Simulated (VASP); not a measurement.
# ZnAg: convergence, energy along a vibration (SMASS = -2)

ZnAg, Pm-3m (no. 221), atoms displaced along the mode, 2 atoms in the cell. LDA, energy along a line of displacements; PAW potentials Ag, Zn (LDA set). VASP 6.6.1.

Wanted: harmonic frequency within 1 %.

Space group without the displacement: Pm-3m (no. 221); Mode: optical mode at Gamma along x.

POSCAR:
```
ZnAg
1.0
    3.1560000000      0.0000000000      0.0000000000
    0.0000000000      3.1560000000      0.0000000000
    0.0000000000      0.0000000000      3.1560000000
Ag Zn
1 1
Direct
   -0.0095659736      0.0000000000      0.0000000000
    0.5157825689      0.5000000000      0.5000000000

    0.0075475532   0.0000000000   0.0000000000
   -0.0124524468   0.0000000000   0.0000000000
```

The series start from k mesh: 6 × 6 × 6; Cutoff (eV): 360; Step along the mode (Å): 0.02; Electronic threshold (eV): 1e-7. Each series keeps the choices made before it, and each single choice may use up half of a tolerance.

## k mesh

| k mesh | Harmonic frequency (THz) | Time (s) |
|---|---|---|
| 3 × 3 × 3 | 4.321 | 10 |
| 4 × 4 × 4 | 3.77 | 19 |
| 5 × 5 × 5 | 4.158 | 26 |
| 6 × 6 × 6 | 4.03 | 47 |
| 8 × 8 × 8 | 4.167 | 106 |
| 10 × 10 × 10 | 4.131 | 195 |
| 12 × 12 × 12 (reference) | 4.063 | 311 |

Chosen: 12 × 12 × 12; the next looser run is off by more than half of the tolerance, so convergence isn't shown beyond this value.

## Cutoff (eV)

| Cutoff (eV) | Harmonic frequency (THz) | Time (s) |
|---|---|---|
| 200 | 3.662 | 119 |
| 240 | 3.76 | 132 |
| 280 | 3.994 | 266 |
| 320 | 3.999 | 261 |
| 360 | 4.063 | 311 |
| 420 (reference) | 4.066 | 349 |

Chosen: 360, the loosest value from which every tighter one stays within half of the tolerance.

## Electronic threshold (eV)

| Electronic threshold (eV) | Harmonic frequency (THz) | Time (s) |
|---|---|---|
| 0.001 | 4.063 | 217 |
| 0.0001 | 4.063 | 185 |
| 1e-5 | 4.063 | 207 |
| 1e-6 | 4.063 | 243 |
| 1e-7 | 4.063 | 311 |
| 1e-8 (reference) | 4.063 | 327 |

Chosen: 0.001.

## All choices together

| Input | Harmonic frequency (THz) | Time (s) |
|---|---|---|
| defaults on a coarse mesh (naive) | 4.254 | 3.0 |
| chosen settings | 4.063 | 217 |
| reference settings throughout | 4.081 | 391 |

The chosen settings stay within the tolerance of the reference run, but the reference itself isn't shown to be converged in: k mesh.

## The input

INCAR:
```
ALGO = Normal ; EDIFF = 0.001
ENCUT = 360 ; GGA = CA
IBRION = 0 ; ISMEAR = 1
ISYM = 0 ; IWAVPR = 11
KPAR = 2 ; LASPH = T
LCHARG = F ; LREAL = F
LWAVE = F ; NELMIN = 4
NSW = 9 ; POTIM = 1
PREC = Accurate ; SIGMA = 0.15
SMASS = -2
```

KPOINTS:
```
Automatic mesh
0
Gamma
  12 12 12
  0 0 0
```

Commands:
```
cat potpaw_LDA.64/Ag/POTCAR potpaw_LDA.64/Zn/POTCAR > POTCAR
mpirun -np 2 vasp_std > vasp.out
```

Limits: NELMIN = 4 forces that many electronic steps, so a loose EDIFF looks better here than it is.

The chosen input took VASP 6.6.1 217 s on 2 cores (Intel Xeon Platinum 8259CL @ 2.50GHz (Skylake/Cascade Lake)), a shared host.
